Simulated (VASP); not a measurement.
# PPt (P6_3mc) in VASP: reference runs

How does PPt come out in PBE? The cell is run as given and disturbed.

Everything below comes from runs of VASP 6.6.1. Logs are shortened: lines on timing, memory, paths and dates and some standing lists are left out, and cuts for length are marked.

### Step 1. Starting point

It takes space group P6_3mc (No. 186, hexagonal). The conventional cell has a = 3.743 Å, b = 3.743 Å, c = 6.354 Å, α = 90.00°, β = 90.00°, γ = 120.00°. Around Pt (site symmetry 3m) lie 4 P at 2.32 to 2.34 Å. P (site symmetry 3m) is surrounded by 4 Pt at 2.32 to 2.34 Å.

The cell comes from a database or a generator and needn't be the stable form of this composition.

### Step 2. Single point, PBE

The input, INCAR:

```
ALGO     = Normal         # electronic algorithm
EDIFF    = 1E-7           # SCF threshold, eV
ENCUT    = 520            # plane-wave cutoff, eV
GGA      = PE             # functional
ISIF     = 2              # what is computed and relaxed
ISMEAR   = -1             # smearing method
LASPH    = True           # aspherical terms in the spheres
LCHARG   = False          # write CHGCAR
LREAL    = False          # projectors in reciprocal space
LWAVE    = False          # write WAVECAR
NBANDS   = 23             # bands
NELM     = 100            # most SCF steps
PREC     = Accurate       # precision mode
SIGMA    = 0.05           # smearing width, eV
```

The input, KPOINTS:

```
k-points
0
Gamma
  8 8 4
```

The input, POSCAR:

```
PPt
1.0
    3.7430278549      0.0000000000      0.0000000000
   -1.8715139275      3.2415572094      0.0000000000
    0.0000000000      0.0000000000      6.3537430000
Pt P
2 2
Direct
    0.3333333333      0.6666666667      0.3718990000
    0.6666666667      0.3333333333      0.8718990000
    0.3333333333      0.6666666667      0.0031030000
    0.6666666667      0.3333333333      0.5031030000
```

Potentials or basis: VASP PAW PBE potentials, release 64 (Pt, P).

Launch:

```bash
$ cat potpaw_PBE.64/Pt/POTCAR potpaw_PBE.64/P/POTCAR > POTCAR
$ mpirun -np 1 vasp_std > vasp.out
```

OUTCAR:

```text
EDIFF = 1E-7
   ENCUT = 520
   GGA = PE
   ISIF = 2
   ISMEAR = -1
   LASPH = True
   LREAL = False
   NELM = 100
   PREC = Accurate

 ion  position               nearest neighbor table
   1  0.333  0.667  0.372-   4 2.32   4 2.32   4 2.32   3 2.34
   2  0.667  0.333  0.872-   3 2.32   3 2.32   3 2.32   4 2.34
   3  0.333  0.667  0.003-   2 2.32   2 2.32   2 2.32   1 2.34
   4  0.667  0.333  0.503-   1 2.32   1 2.32   1 2.32   2 2.34

  LATTYP: Found a hexagonal cell.
 ALAT       =     3.7430278549
 C/A-ratio  =     1.6974875011

  Lattice vectors:

 A1 = (   3.7430278549,   0.0000000000,   0.0000000000)
 A2 = (  -1.8715139275,   3.2415572094,   0.0000000000)
 A3 = (   0.0000000000,   0.0000000000,   6.3537430000)

Analysis of symmetry for initial positions (statically):
=====================================================================
 Subroutine PRICEL returns:
 Original cell was already a primitive cell.

 Routine SETGRP: Setting up the symmetry group for a
 hexagonal supercell.

 Subroutine GETGRP returns: Found 12 space group operations
 (whereof  6 operations were pure point group operations)
 out of a pool of 24 trial point group operations.

The static configuration has the point symmetry C_3v.
 The point group associated with its full space group is C_6v.

Analysis of symmetry for dynamics (positions and initial velocities):
=====================================================================
 Subroutine PRICEL returns:
 Original cell was already a primitive cell.

 Routine SETGRP: Setting up the symmetry group for a
 hexagonal supercell.

 Subroutine GETGRP returns: Found 12 space group operations
 (whereof  6 operations were pure point group operations)
 out of a pool of 24 trial point group operations.

The dynamic configuration has the point symmetry C_3v.
 The point group associated with its full space group is C_6v.

 Subroutine INISYM returns: Found 12 space group operations
 (whereof  6 operations are pure point group operations),
 and found     1 'primitive' translations

----------------------------------------------------------------------------------------

                                     Primitive cell

  volume of cell :      77.0915

  direct lattice vectors                    reciprocal lattice vectors
     3.743027855  0.000000000  0.000000000     0.267163387  0.154246854  0.000000000
    -1.871513927  3.241557209  0.000000000     0.000000000  0.308493707  0.000000000
     0.000000000  0.000000000  6.353743000     0.000000000  0.000000000  0.157387543

  length of vectors
     3.743027855  3.743027855  6.353743000     0.308493707  0.308493707  0.157387543

  position of ions in fractional coordinates (direct lattice)
     0.333333333  0.666666667  0.371899000
     0.666666667  0.333333333  0.871899000
     0.333333333  0.666666667  0.003103000
     0.666666667  0.333333333  0.503103000

  ion indices of the primitive-cell ions
   primitive index   ion index
                 1           1
                 2           2
                 3           3
                 4           4

----------------------------------------------------------------------------------------

 KPOINTS: k-points

Automatic generation of k-mesh.
 Grid dimensions read from file:
 generate k-points for:    8    8    4

 Generating k-lattice:

  Cartesian coordinates                     Fractional coordinates (reciprocal lattice)
     0.033395423  0.019280857  0.000000000     0.125000000  0.000000000  0.000000000
     0.000000000  0.038561713  0.000000000     0.000000000  0.125000000  0.000000000
     0.000000000  0.000000000  0.039346886     0.000000000  0.000000000  0.250000000

  Length of vectors
     0.038561713  0.038561713  0.039346886

  Shift w.r.t. Gamma in fractional coordinates (k-lattice)
     0.000000000  0.000000000  0.000000000

 Subroutine IBZKPT returns following result:
 ===========================================

 Found     30 irreducible k-points:

 Following reciprocal coordinates:
            Coordinates               Weight
  0.000000  0.000000  0.000000      1.000000
  0.125000  0.000000  0.000000      6.000000
  0.250000  0.000000  0.000000      6.000000
  0.375000 -0.000000  0.000000      6.000000
  0.500000  0.000000  0.000000      3.000000
  0.125000  0.125000  0.000000      6.000000
[... 16 lines left out ...]
  0.250000  0.000000  0.500000      6.000000
  0.375000 -0.000000  0.500000      6.000000
 [... further k-points ...]
   k-points           NKPTS =     30   k-points in BZ     NKDIM =     30   number of bands    NBANDS=     23
   number of dos      NEDOS =    301   number of ions     NIONS =      4
   total plane-waves  NPLWV =  37632
   dimension x,y,z NGX =    28 NGY =   28 NGZ =   48
   dimension x,y,z NGXF=    56 NGYF=   56 NGZF=   96
   ions per type =               2   2
   NGX,Y,Z   is equivalent  to a cutoff of  12.44, 12.44, 12.56 a.u.
   NGXF,Y,Z  is equivalent  to a cutoff of  24.87, 24.87, 25.12 a.u.
 SYSTEM =  unknown system
   PREC   = accura    normal or accurate (medium, high low for compatibility)
   ISTART =      0    job   : 0-new  1-cont  2-samecut
   ICHARG =      2    charge: 1-file 2-atom 10-const
   ISPIN  =      1    spin polarized calculation?
   LNONCOLLINEAR =      F non collinear calculations
   LSORBIT =      F    spin-orbit coupling
   LASPH  =      T    aspherical Exc in radial PAW
   ENCUT  =  520.0 eV  38.22 Ry    6.18 a.u.   6.96  6.96 11.81*2*pi/ulx,y,z
   NELM   =    100;   NELMIN=  2; NELMDL= -5     # of ELM steps
   EDIFF  = 0.1E-06   stopping-criterion for ELM
   LREAL  =      F    real-space projection
   EDIFFG = 0.1E-05   stopping-criterion for IOM
   NSW    =      0    number of steps for IOM
   IBRION =     -1    ionic relax: 0-MD 1-quasi-New 2-CG
   NFREE  =      0    steps in history (QN), initial steepest desc. (CG)
   ISIF   =      2    stress and relaxation
   ISYM   =      2    0-nonsym 1-usesym 2-fastsym
   POTIM  = 0.5000    time-step for ionic-motion
   TEBEG  =    0.0;   TEEND  =   0.0 temperature during run
   PSTRESS=    0.0 pullay stress
   NELECT =      30.0000    total number of electrons
   NUPDOWN=      -1.0000    fix difference up-down
   EMIN   =  10.00;   EMAX   =-10.00  energy-range for DOS
   EFERMI =   0.00;   METHOD = LEGACY
   ISMEAR =    -1;   SIGMA  =   0.05  broadening in eV -4-tet -1-fermi 0-gaus
   EFERMI_NEDOS =   21; number of points for ismear=-14 and -15
   IALGO  =     38    algorithm
   IMIX   =      4    mixing-type and parameters
     AMIX     =   0.40;   BMIX     =  1.00
     AMIX_MAG =   1.60;   BMIX_MAG =  1.00
  volume/ion in A,a.u.               =      19.27       130.06
  Fermi-wavevector in a.u.,A,eV,Ry     =   1.195216  2.258631 19.436489  1.428542
  Thomas-Fermi vector in A             =   2.331187
   LORBIT       =      0    0 simple, 1 ext, 2 COOP (PROOUT), +10 PAW based schemes
   GGA     = PE    functional components
   LHFCALC =     F    Hartree Fock is set to
   AEXX    =    0.0000 exact exchange contribution
   IVDW    =     0    specifies the selected vdW correction
   LEPSILON=     F    determine dielectric tensor
   LRPA    =     F    only Hartree local field effects (RPA)
 non-spin polarized calculation
  energy-cutoff  :      520.00
  volume of cell :       77.09
 maximum number of plane-waves:      2094
 NGX is ok and might be reduce to    28
   NGX = 13   NGY = 13   NGZ = 23

 number of electron      30.0000001 magnetization

 Free energy of the ion-electron system (eV)
  ---------------------------------------------------
  ext. energy  EPLUGINS =         0.00000000
  ---------------------------------------------------
  free energy    TOTEN  =       -24.30894052 eV

  energy without entropy =      -24.29372538  energy(sigma->0) =      -24.30133295

 E-fermi :   7.0905     XC(G=0): -10.7188

 val. band max:        7.0831532440   @ k =   0.3750   0.2500   0.2500
 cond. band min:       7.2222131753   @ k =   0.2500   0.1250   0.5000
 fundamental gap:      0.1390599313
 Fermi energy:         7.0905250178

 k-point     1 :       0.0000    0.0000    0.0000
  band No.  band energies     occupation
      1      -5.8723      2.00000
      2      -4.5676      2.00000
      3       1.0421      2.00000
      4       1.0800      2.00000
      5       1.2187      2.00000
      6       1.2187      2.00000
[... 15 lines left out ...]
     22      14.2520      0.00000
     23      14.2520      0.00000

 k-point     2 :       0.1250    0.0000    0.0000
  band No.  band energies     occupation
      1      -5.7136      2.00000
      2      -4.4698      2.00000
      3       1.0364      2.00000
      4       1.1543      2.00000
      5       1.1870      2.00000
      6       1.2951      2.00000
[... 15 lines left out ...]
     22      14.2916      0.00000
     23      14.4642      0.00000

 k-point     3 :       0.2500    0.0000    0.0000
  band No.  band energies     occupation
      1      -5.2896      2.00000
      2      -4.2422      2.00000
      3       0.7840      2.00000
      4       1.1871      2.00000
      5       1.4460      2.00000
      6       1.4673      2.00000
[... 15 lines left out ...]
     22      14.1994      0.00000
     23      14.9105      0.00000

 k-point     4 :       0.3750   -0.0000    0.0000
  band No.  band energies     occupation
      1      -4.7745      2.00000
      2      -4.0507      2.00000
      3       0.6293      2.00000
      4       1.0005      2.00000
      5       1.5329      2.00000
      6       1.7546      2.00000
[... 15 lines left out ...]
     22      14.5685      0.00000
     23      15.1999      0.00000

 k-point     5 :       0.5000    0.0000    0.0000
  band No.  band energies     occupation
      1      -4.5047      2.00000
      2      -4.0077      2.00000
      3       0.7357      2.00000
      4       0.7402      2.00000
      5       1.5495      2.00000
      6       1.7812      2.00000
[... 15 lines left out ...]
     22      15.2035      0.00000
     23      15.2800      0.00000

 k-point     6 :       0.1250    0.1250    0.0000
  band No.  band energies     occupation
      1      -5.4211      2.00000
      2      -4.3072      2.00000
      3       0.9563      2.00000
      4       1.1553      2.00000
      5       1.3131      2.00000
      6       1.3452      2.00000
[... 15 lines left out ...]
     22      14.0083      0.00000
     23      14.9627      0.00000

 k-point     7 :       0.2500    0.1250    0.0000
  band No.  band energies     occupation
      1      -4.9412      2.00000
      2      -4.1010      2.00000
      3       0.7933      2.00000
      4       1.1956      2.00000
      5       1.3613      2.00000
      6       1.6112      2.00000
[... 353 lines left out ...]
     22      15.0151      0.00000
     23      15.3858      0.00000

 k-point    21 :       0.0000    0.0000    0.5000
  band No.  band energies     occupation
      1      -5.2696      2.00000
      2      -5.2696      2.00000
      3       0.8192      2.00000
      4       0.8192      2.00000
      5       1.3381      2.00000
      6       1.3381      2.00000
[... 15 lines left out ...]
     22      14.5253      0.00000
     23      15.0417      0.00000

 k-point    22 :       0.1250    0.0000    0.5000
  band No.  band energies     occupation
      1      -5.1330      2.00000
      2      -5.1330      2.00000
      3       0.7670      2.00000
      4       0.7670      2.00000
      5       1.3832      2.00000
      6       1.3832      2.00000
[... 15 lines left out ...]
     22      14.0765      0.00000
     23      15.1813      0.00000

 k-point    23 :       0.2500    0.0000    0.5000
  band No.  band energies     occupation
      1      -4.7827      2.00000
      2      -4.7827      2.00000
      3       0.6245      2.00000
      4       0.6245      2.00000
      5       1.5687      2.00000
      6       1.5687      2.00000
[... 15 lines left out ...]
     22      14.2100      0.00000
     23      15.5668      0.00000

 k-point    24 :       0.3750   -0.0000    0.5000
  band No.  band energies     occupation
      1      -4.3991      2.00000
      2      -4.3991      2.00000
      3       0.5026      2.00000
      4       0.5026      2.00000
      5       1.8577      2.00000
      6       1.8577      2.00000
[... 15 lines left out ...]
     22      14.1680      0.00000
     23      16.3584      0.00000

 [... further k-points ...]

------------------------ aborting loop because EDIFF is reached ----------------------------------------

  FORCE on cell =-STRESS in cart. coord.  units (eV):
  Direction    XX          YY          ZZ          XY          YZ          ZX
  --------------------------------------------------------------------------------------
  -------------------------------------------------------------------------------------
  Total       -0.1186532     -0.1186532      0.1237287      0.0000000     -0.0000000      0.0000000
  in kB       -2.4659466     -2.4659466      2.5714294      0.0000000     -0.0000000      0.0000000
  external PRESSURE =      -0.7868213 kB  Pullay stress =       0.0000000 kB

 VOLUME and BASIS-vectors are now :
 -----------------------------------------------------------------------------
  energy-cutoff  :      520.00
  volume of cell :       77.09
      direct lattice vectors                 reciprocal lattice vectors
     3.743027855  0.000000000  0.000000000     0.267163387  0.154246854  0.000000000
    -1.871513927  3.241557209  0.000000000     0.000000000  0.308493707  0.000000000
     0.000000000  0.000000000  6.353743000     0.000000000  0.000000000  0.157387543

 POSITION                                       TOTAL-FORCE (eV/Angst)
 -----------------------------------------------------------------------------------
     -0.00000      2.16104      2.36295        -0.000000     -0.000000     -0.136087
      1.87151      1.08052      5.53982         0.000000      0.000000     -0.136087
     -0.00000      2.16104      0.01972         0.000000      0.000000      0.136087
      1.87151      1.08052      3.19659        -0.000000     -0.000000      0.136087
 -----------------------------------------------------------------------------------
    total drift:                                0.000000      0.000000      0.000396

  FREE ENERGIE OF THE ION-ELECTRON SYSTEM (eV)
  ---------------------------------------------------
  free  energy   TOTEN  =       -24.3089405248 eV

  energy  without entropy=      -24.2937253800  energy(sigma->0) =      -24.30133295
```

It took 24 s on 1 thread of Intel Xeon 6975P-C (Granite Rapids), shared host; peak memory 0.2 GiB.

Results:

| Item | Value |
| --- | --- |
| Free energy | -24.3089 eV |
| Pressure | -0.1 GPa |
| Largest force | 0.136 eV/Å |
| Band gap on the k mesh | none (metal or under the smearing width) |

Forces on the atoms (eV/Å):
```
Pt   0.000  0.000 -0.136
Pt   0.000  0.000 -0.136
P    0.000  0.000  0.136
P    0.000  0.000  0.136
```

The run has no spin-orbit coupling, so splittings on Pt are missing.

### Step 3. Single point, PBE (atoms moved at random, drawn with an rms of 0.05 Å)

The input, INCAR:

```
PREC = Accurate ; ENCUT = 520
EDIFF = 1E-7 ; ISMEAR = -1
SIGMA = 0.05 ; LREAL = F
LASPH = T ; NELM = 80
ALGO = Normal ; ISIF = 2
LWAVE = F ; LCHARG = T
GGA = PE ; LELF = T
LVHAR = T ; NBANDS = 23
```

The input, KPOINTS:

```
Automatic mesh
0
Gamma
  8 8 4
```

The input, POSCAR:

```
PPt
1.0
    3.7430278549      0.0000000000      0.0000000000
   -1.8715139275      3.2415572094      0.0000000000
    0.0000000000      0.0000000000      6.3537430000
Pt P
2 2
Direct
    0.3258340000      0.6581930000      0.3753550000
    0.6676470000      0.3336080000      0.8674900000
    0.3214040000      0.6697410000     -0.0032300000
    0.6702410000      0.3401810000      0.5036360000
```

Potentials or basis: VASP PAW PBE potentials, release 64 (Pt, P).

Launch:

```bash
$ cat potpaw_PBE.64/Pt/POTCAR potpaw_PBE.64/P/POTCAR > POTCAR
$ mpirun -np 1 vasp_std > vasp.out
```

Wall time 2 min (1 thread of Intel Xeon 6975P-C (Granite Rapids), shared host); peak memory 0.32 GiB.

Results (log left out):

```
Free energy            : -24.2590 eV
Pressure               : 0.4 GPa
Largest force          : 0.805 eV/Å
Band gap on the k mesh : none (metal or under the smearing width)
```

Forces in eV/Å, atoms in the order of the input:
```
Pt   0.129  0.489 -0.614
Pt  -0.533  0.063  0.075
P    0.532 -0.079  0.598
P   -0.129 -0.473 -0.060
```

Stress tensor (GPa, compression positive):
```
 1.25  1.26  0.43
 1.26 -0.27 -0.64
 0.43 -0.64  0.26
```

Levels at points of the mesh, in eV from the Fermi level:
```csv
k point,band 12,band 13,band 14,band 15,band 16,band 17,band 18,band 19
"(0.00, 0.00, 0.00)",-3.32,-3.02,1.83,1.94,3.16,3.53,4.07,4.13
"(0.50, 0.00, 0.00)",-3.03,-2.61,-2.58,-1.52,-0.93,0.81,1.65,4.72
"(0.00, 0.50, 0.00)",-3.02,-2.57,-2.48,-1.61,-0.80,0.95,1.82,4.65
"(0.50, 0.50, 0.00)",-3.03,-2.58,-2.49,-1.58,-0.80,0.94,1.81,4.61
"(0.00, 0.00, 0.50)",-3.47,-0.16,-0.10,2.58,2.72,2.79,2.92,4.45
"(0.50, 0.00, 0.50)",-3.12,-3.12,-3.10,0.13,0.13,0.35,0.51,5.01
"(0.00, 0.50, 0.50)",-3.11,-3.05,-2.94,0.11,0.26,0.45,0.67,4.95
"(0.50, 0.50, 0.50)",-3.09,-3.05,-2.95,0.05,0.29,0.46,0.65,4.95
```
